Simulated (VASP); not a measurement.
# NbB2 (P6/mmm) in VASP: further runs

One crystal, NbB2, is run at these levels: revPBE+D3+U, optB86b-vdW+U, PBE+dDsC, RPBE+D3(BJ), BEEF-vdW; tasks: relaxation of cell and atoms, band structure, electric field gradients, density of states.

All numbers are computed with VASP 6.6.1; they aren't measurements. Logs are shortened: lines on timing, memory, paths and dates and some standing lists are left out, and cuts for length are marked.

**1. The crystal as given**

Symmetry: P6/mmm, No. 191, hexagonal system. Conventional cell: a = 3.086 Å, b = 3.086 Å, c = 3.306 Å, α = 90.00°, β = 90.00°, γ = 120.00°. Nb (site symmetry 6/mmm) has 12 B at 2.43 Å as nearest neighbours. Around B (site symmetry -6m2) lie 3 B at 1.78 Å.

**2. Relaxation of cell and atoms, revPBE+D3+U, collinear spin, ferromagnetic start**

File INCAR:

```
PREC = Accurate
ENCUT = 600
EDIFF = 1E-6
ISMEAR = -1
SIGMA = 0.05
LREAL = F
LASPH = T
NELM = 60
ALGO = Normal
ISIF = 3
LWAVE = F
LCHARG = F
ISPIN = 2
MAGMOM = 0.5 0 0
LORBIT = 11
LMAXMIX = 4
LDAU = T
LDAUTYPE = 2
LDAUL = 2 -1
LDAUU = 1 0
LDAUJ = 0.5 0
LDAUPRINT = 1
GGA = RE
IVDW = 11
IBRION = 2
NSW = 40
EDIFFG = -0.01
```

File KPOINTS:

```
regular mesh
0
Gamma
  10 10 8
```

File POSCAR:

```
NbB2
1.0
    3.0860000000      0.0000000000      0.0000000000
   -1.5430000000      2.6725543961      0.0000000000
    0.0000000000      0.0000000000      3.3060000000
Nb B
1 2
Cartesian
    0.0000000000      0.0000000000      0.0000000000
    1.5430000002      0.8908514653      1.6530000000
   -0.0000000002      1.7817029308      1.6530000000
```

Potentials or basis: VASP PAW PBE potentials, release 54 (Nb_sv, B).

On the command line:

```bash
cat potpaw_PBE.54/Nb_sv/POTCAR potpaw_PBE.54/B/POTCAR > POTCAR
mpirun -np 1 vasp_std > vasp.out
```

OUTCAR:

```text
PREC = Accurate
   ENCUT = 600
   EDIFF = 1E-6
   ISMEAR = -1
   LREAL = F
   LASPH = T
   NELM = 60
   ISIF = 3
   ISPIN = 2
   LORBIT = 11
   GGA = RE
   IVDW = 11
   IBRION = 2
   NSW = 40
   EDIFFG = -0.01
 IVDW          = 11

 ion  position               nearest neighbor table
   1  0.000  0.000  0.000-   2 2.43   3 2.43   2 2.43   3 2.43   3 2.43   3 2.43   2 2.43   2 2.43
                             2 2.43   2 2.43   3 2.43   3 2.43
   2  0.667  0.333  0.500-   3 1.78   3 1.78   3 1.78   1 2.43   1 2.43   1 2.43   1 2.43   1 2.43
                             1 2.43
   3  0.333  0.667  0.500-   2 1.78   2 1.78   2 1.78   1 2.43   1 2.43   1 2.43   1 2.43   1 2.43
                             1 2.43

  LATTYP: Found a hexagonal cell.
 ALAT       =     3.0860000000
 C/A-ratio  =     1.0712896954

  Lattice vectors:

 A1 = (   3.0860000000,   0.0000000000,   0.0000000000)
 A2 = (  -1.5430000000,   2.6725543961,   0.0000000000)
 A3 = (   0.0000000000,   0.0000000000,   3.3060000000)

Analysis of symmetry for initial positions (statically):
=====================================================================
 Subroutine PRICEL returns:
 Original cell was already a primitive cell.

 Routine SETGRP: Setting up the symmetry group for a
 hexagonal supercell.

 Subroutine GETGRP returns: Found 24 space group operations
 (whereof 24 operations were pure point group operations)
 out of a pool of 24 trial point group operations.

The static configuration has the point symmetry D_6h.

Analysis of symmetry for dynamics (positions and initial velocities):
=====================================================================
 Subroutine PRICEL returns:
 Original cell was already a primitive cell.

 Routine SETGRP: Setting up the symmetry group for a
 hexagonal supercell.

 Subroutine GETGRP returns: Found 24 space group operations
 (whereof 24 operations were pure point group operations)
 out of a pool of 24 trial point group operations.

The dynamic configuration has the point symmetry D_6h.

Analysis of structural, dynamic, and magnetic symmetry:
=====================================================================
 Subroutine PRICEL returns:
 Original cell was already a primitive cell.

 Routine SETGRP: Setting up the symmetry group for a
 hexagonal supercell.

 Subroutine GETGRP returns: Found 24 space group operations
 (whereof 24 operations were pure point group operations)
 out of a pool of 24 trial point group operations.

The overall configuration has the point symmetry D_6h.

 Subroutine INISYM returns: Found 24 space group operations
 (whereof 24 operations are pure point group operations),
 and found     1 'primitive' translations

----------------------------------------------------------------------------------------

                                     Primitive cell

  volume of cell :      27.2662

  direct lattice vectors                    reciprocal lattice vectors
     3.086000000  0.000000000  0.000000000     0.324044070  0.187086931  0.000000000
    -1.543000000  2.672554396  0.000000000     0.000000000  0.374173862  0.000000000
     0.000000000  0.000000000  3.306000000     0.000000000  0.000000000  0.302480339

  length of vectors
     3.086000000  3.086000000  3.306000000     0.374173862  0.374173862  0.302480339

  position of ions in fractional coordinates (direct lattice)
     0.000000000  0.000000000  0.000000000
     0.666666667  0.333333333  0.500000000
     0.333333333  0.666666667  0.500000000

  ion indices of the primitive-cell ions
   primitive index   ion index
[... 126 lines left out ...]
 LDA+U is selected, type is set to LDAUTYPE =  2
   angular momentum for each species LDAUL =     2   -1
   U (eV)           for each species LDAUU =   1.0  0.0
   J (eV)           for each species LDAUJ =   0.5  0.0
   GGA     = RE    functional components
   LHFCALC =     F    Hartree Fock is set to
   AEXX    =    0.0000 exact exchange contribution
   IVDW    =    11    specifies the selected vdW correction
   LEPSILON=     F    determine dielectric tensor
   LRPA    =     F    only Hartree local field effects (RPA)
 conjugate gradient relaxation of ions
 spin polarized calculation
  energy-cutoff  :      600.00
  volume of cell :       27.27
 maximum number of plane-waves:       928
 NGX is ok and might be reduce to    28
   NGX = 13   NGY = 13   NGZ = 13

--------------------------------------- Ionic step        1  -------------------------------------------

 number of electron      19.0000000 magnetization       0.5000000

 number of electron      19.0000000 magnetization      -0.0356904

 Free energy of the ion-electron system (eV)
  ---------------------------------------------------
  ext. energy  EPLUGINS =         0.00000000
  ---------------------------------------------------
  free energy    TOTEN  =       -27.74968460 eV

  energy without entropy =      -27.74164291  energy(sigma->0) =      -27.74566376

------------------------ aborting loop because EDIFF is reached ----------------------------------------

 Edisp (eV)   -1.70614

 E8    (eV) :    -0.7919
[... 18 lines left out ...]
 POSITION                                       TOTAL-FORCE (eV/Angst)
 -----------------------------------------------------------------------------------
      0.00000      0.00000      0.00000        -0.000000      0.000000      0.000000
      1.54300      0.89085      1.65300         0.000000      0.000000      0.000000
     -0.00000      1.78170      1.65300        -0.000000      0.000000      0.000000
 -----------------------------------------------------------------------------------
    total drift:                               -0.000000      0.000000     -0.000000

  FREE ENERGIE OF THE ION-ELECTRON SYSTEM (eV)
  ---------------------------------------------------
  free  energy   TOTEN  =       -26.1184014040 eV

  energy  without entropy=      -26.1086879847  energy(sigma->0) =      -26.11354469
[... 26 lines left out ...]
 POSITION                                       TOTAL-FORCE (eV/Angst)
 -----------------------------------------------------------------------------------
      3.05841      0.00000      0.00000        -0.000000     -0.000000      0.000000
      1.52920      0.88289      1.63986        -0.000000      0.000000     -0.000000
     -0.00000      1.76577      1.63986         0.000000     -0.000000     -0.000000
 -----------------------------------------------------------------------------------
    total drift:                                0.000000      0.000000     -0.000000

  FREE ENERGIE OF THE ION-ELECTRON SYSTEM (eV)
  ---------------------------------------------------
  free  energy   TOTEN  =       -26.1148159939 eV

  energy  without entropy=      -26.1052883888  energy(sigma->0) =      -26.11005219

atom =   1  type =  1  l = 2

 onsite density matrix

spin component  1

  0.2666 -0.0000  0.0000 -0.0000 -0.0000
 -0.0000  0.2591 -0.0000 -0.0000 -0.0000
  0.0000 -0.0000  0.2347 -0.0000  0.0000
 -0.0000 -0.0000 -0.0000  0.2591  0.0000
 -0.0000 -0.0000  0.0000  0.0000  0.2666

spin component  2

  0.2666 -0.0000  0.0000 -0.0000 -0.0000
 -0.0000  0.2591 -0.0000 -0.0000 -0.0000
  0.0000 -0.0000  0.2347 -0.0000  0.0000
 -0.0000 -0.0000 -0.0000  0.2591  0.0000
 -0.0000 -0.0000  0.0000  0.0000  0.2666

 occupancies and eigenvectors

  o =  0.2347  v =  0.0000 -0.0000  1.0000  0.0000 -0.0000  0.0000  0.0000  0.0000  0.0000  0.0000      0.0000  0.0000  0.0000  0.0000  0.0000  0.0000  0.0000  0.0000  0.0000  0.0000
  o =  0.2347  v =  0.0000  0.0000  0.0000  0.0000  0.0000  0.0000  0.0000  1.0000 -0.0000 -0.0000      0.0000  0.0000  0.0000  0.0000  0.0000  0.0000  0.0000  0.0000  0.0000  0.0000
  o =  0.2591  v =  0.0000  0.0000 -0.0000  1.0000 -0.0000  0.0000  0.0000  0.0000  0.0000  0.0000      0.0000  0.0000  0.0000  0.0000  0.0000  0.0000  0.0000  0.0000  0.0000  0.0000
  o =  0.2591  v =  0.0000 -1.0000 -0.0000  0.0000 -0.0000  0.0000  0.0000  0.0000  0.0000  0.0000      0.0000  0.0000  0.0000  0.0000  0.0000  0.0000  0.0000  0.0000  0.0000  0.0000
  o =  0.2591  v =  0.0000  0.0000  0.0000  0.0000  0.0000  0.0000 -0.0000  0.0000  1.0000 -0.0000      0.0000  0.0000  0.0000  0.0000  0.0000  0.0000  0.0000  0.0000  0.0000  0.0000
  o =  0.2591  v =  0.0000  0.0000  0.0000  0.0000  0.0000  0.0000 -1.0000  0.0000 -0.0000  0.0000      0.0000  0.0000  0.0000  0.0000  0.0000  0.0000  0.0000  0.0000  0.0000  0.0000
  o =  0.2666  v =  1.0000  0.0000  0.0000  0.0000  0.0000  0.0000  0.0000  0.0000  0.0000  0.0000      0.0000  0.0000  0.0000  0.0000  0.0000  0.0000  0.0000  0.0000  0.0000  0.0000
  o =  0.2666  v =  0.0000 -0.0000  0.0000  0.0000  1.0000  0.0000  0.0000  0.0000  0.0000  0.0000      0.0000  0.0000  0.0000  0.0000  0.0000  0.0000  0.0000  0.0000  0.0000  0.0000
  o =  0.2666  v =  0.0000  0.0000  0.0000  0.0000  0.0000  1.0000  0.0000  0.0000  0.0000  0.0000      0.0000  0.0000  0.0000  0.0000  0.0000  0.0000  0.0000  0.0000  0.0000  0.0000
  o =  0.2666  v =  0.0000  0.0000  0.0000  0.0000  0.0000  0.0000  0.0000  0.0000  0.0000  1.0000      0.0000  0.0000  0.0000  0.0000  0.0000  0.0000  0.0000  0.0000  0.0000  0.0000

--------------------------------------- Ionic step        1  -------------------------------------------

 number of electron      19.0000000 magnetization       0.0000057

 Free energy of the ion-electron system (eV)
  ---------------------------------------------------
  ext. energy  EPLUGINS =         0.00000000
  ---------------------------------------------------
  free energy    TOTEN  =       -24.39206835 eV

  energy without entropy =      -24.38243106  energy(sigma->0) =      -24.38724971

 E-fermi :  12.9651     XC(G=0): -13.1801

 val. band max:       12.9590080718   @ k =   0.2000   0.1000   0.3750
 cond. band min:      13.0396547961   @ k =   0.0000   0.0000   0.3750
 fundamental gap:      0.0806467243
 Fermi energy:        12.9650606632

[... ionic steps 2 to 2 ...]

--------------------------------------- Ionic step        3  -------------------------------------------

------------------------ aborting loop because EDIFF is reached ----------------------------------------

 Edisp (eV)   -1.72916
[... 27 lines left out ...]
  FREE ENERGIE OF THE ION-ELECTRON SYSTEM (eV)
  ---------------------------------------------------
  free  energy   TOTEN  =       -26.1212310744 eV

  energy  without entropy=      -26.1115937841  energy(sigma->0) =      -26.11641243

 reached required accuracy - stopping structural energy minimisation

 total charge

# of ion       s       p       d       tot
------------------------------------------
    1        2.155   6.065   2.531  10.751
    2        0.677   1.325   0.000   2.002
    3        0.677   1.325   0.000   2.002
--------------------------------------------------
tot          3.510   8.714   2.531  14.755

 magnetization (x)

# of ion       s       p       d       tot
------------------------------------------
    1        0.000   0.000   0.000   0.000
    2       -0.000   0.000   0.000  -0.000
    3       -0.000   0.000   0.000  -0.000
--------------------------------------------------
tot          0.000   0.000   0.000   0.000
```

Wall time 2.8 min (1 thread of Intel Xeon Platinum 8488C (Sapphire Rapids), shared host); peak memory 0.22 GiB.

Results:

| Quantity | Value |
| --- | --- |
| Free energy | -26.1212 eV |
| Relaxed volume | 9.00 Å³/atom |
| Relaxed cell | a = 3.075 Å, b = 3.075 Å, c = 3.296 Å, α = 90.00°, β = 90.00°, γ = 120.00° |
| Space group after relaxing (to 0.05 Å) | P6/mmm (No. 191) |
| Energy gained by relaxing | 0.9 meV/atom |
| Ionic steps | 3 |
| Pressure after relaxing | 0.0 GPa |
| Band gap on the k mesh | none (metal or under the smearing width) |
| Net moment | 0.00 μB per cell |
| Valence electrons inside the program's atomic spheres | Nb 10.75; B 2.00 |
| Dispersion energy per atom | -0.576 eV |

The path:
```csv
step,energy change (eV),largest force (eV/Å),pressure (GPa),volume (Å³)
1,0.0000,0.0000,-3.15,27.27
2,0.0036,0.0000,4.95,26.57
3,-0.0028,0.0000,0.00,26.99
```

Final structure:
```yaml
crystal:
  lattice:
    - [3.07498, 0.00000, 0.00000]
    - [-1.53749, 2.66301, 0.00000]
    - [0.00000, 0.00000, 3.29551]
  atoms:
    - { symbol: Nb, position: [0.00000, 0.00000, 0.00000] }
    - { symbol: B, position: [0.66667, 0.33333, 0.50000] }
    - { symbol: B, position: [0.33333, 0.66667, 0.50000] }
```

Levels at points of the mesh, in eV from the Fermi level:
Spin up:
| k point | band 7 | band 8 | band 9 | band 10 | band 11 | band 12 |
| --- | --- | --- | --- | --- | --- | --- |
| (0.00, 0.00, 0.00) | -4.37 | -4.36 | -3.22 | 1.35 | 1.35 | 3.24 |
| (0.50, 0.00, 0.00) | -5.32 | -4.53 | -4.30 | 0.38 | 1.74 | 2.72 |
| (0.00, 0.00, 0.50) | -1.99 | -1.99 | -1.75 | -1.75 | -1.16 | -1.16 |
| (0.50, 0.00, 0.50) | -6.34 | -5.91 | -3.43 | 2.26 | 3.09 | 3.61 |
Spin down:
```
           k point  band 5  band 6  band 7  band 8  band 9  band 10  band 11  band 12  band 13
(0.00, 0.00, 0.00)  -14.51   -4.37   -4.37   -4.36   -3.22     1.35     1.35     3.24     3.24
(0.50, 0.00, 0.00)  -10.69   -9.92   -5.32   -4.53   -4.30     0.38     1.74     2.72     3.33
(0.00, 0.00, 0.50)  -12.12   -8.73   -1.99   -1.99   -1.75    -1.75    -1.16    -1.16     0.69
(0.50, 0.00, 0.50)  -11.53   -8.29   -6.34   -5.91   -3.43     2.26     3.09     3.61     5.22
```

Eigenvalues of the final occupation matrices:
```
    site  spin  trace               eigenvalues
site 1 d     1   1.29  0.23 0.26 0.26 0.27 0.27
site 1 d     2   1.29  0.23 0.26 0.26 0.27 0.27
```

Caveat: the PAW data sets were made with another functional, which shifts forces and pressure a little; pairwise dispersion overbinds metals, which lowers pressure and volume; the U is typed as a test and isn't derived for this compound.

(Continued in part 2 of 3.)
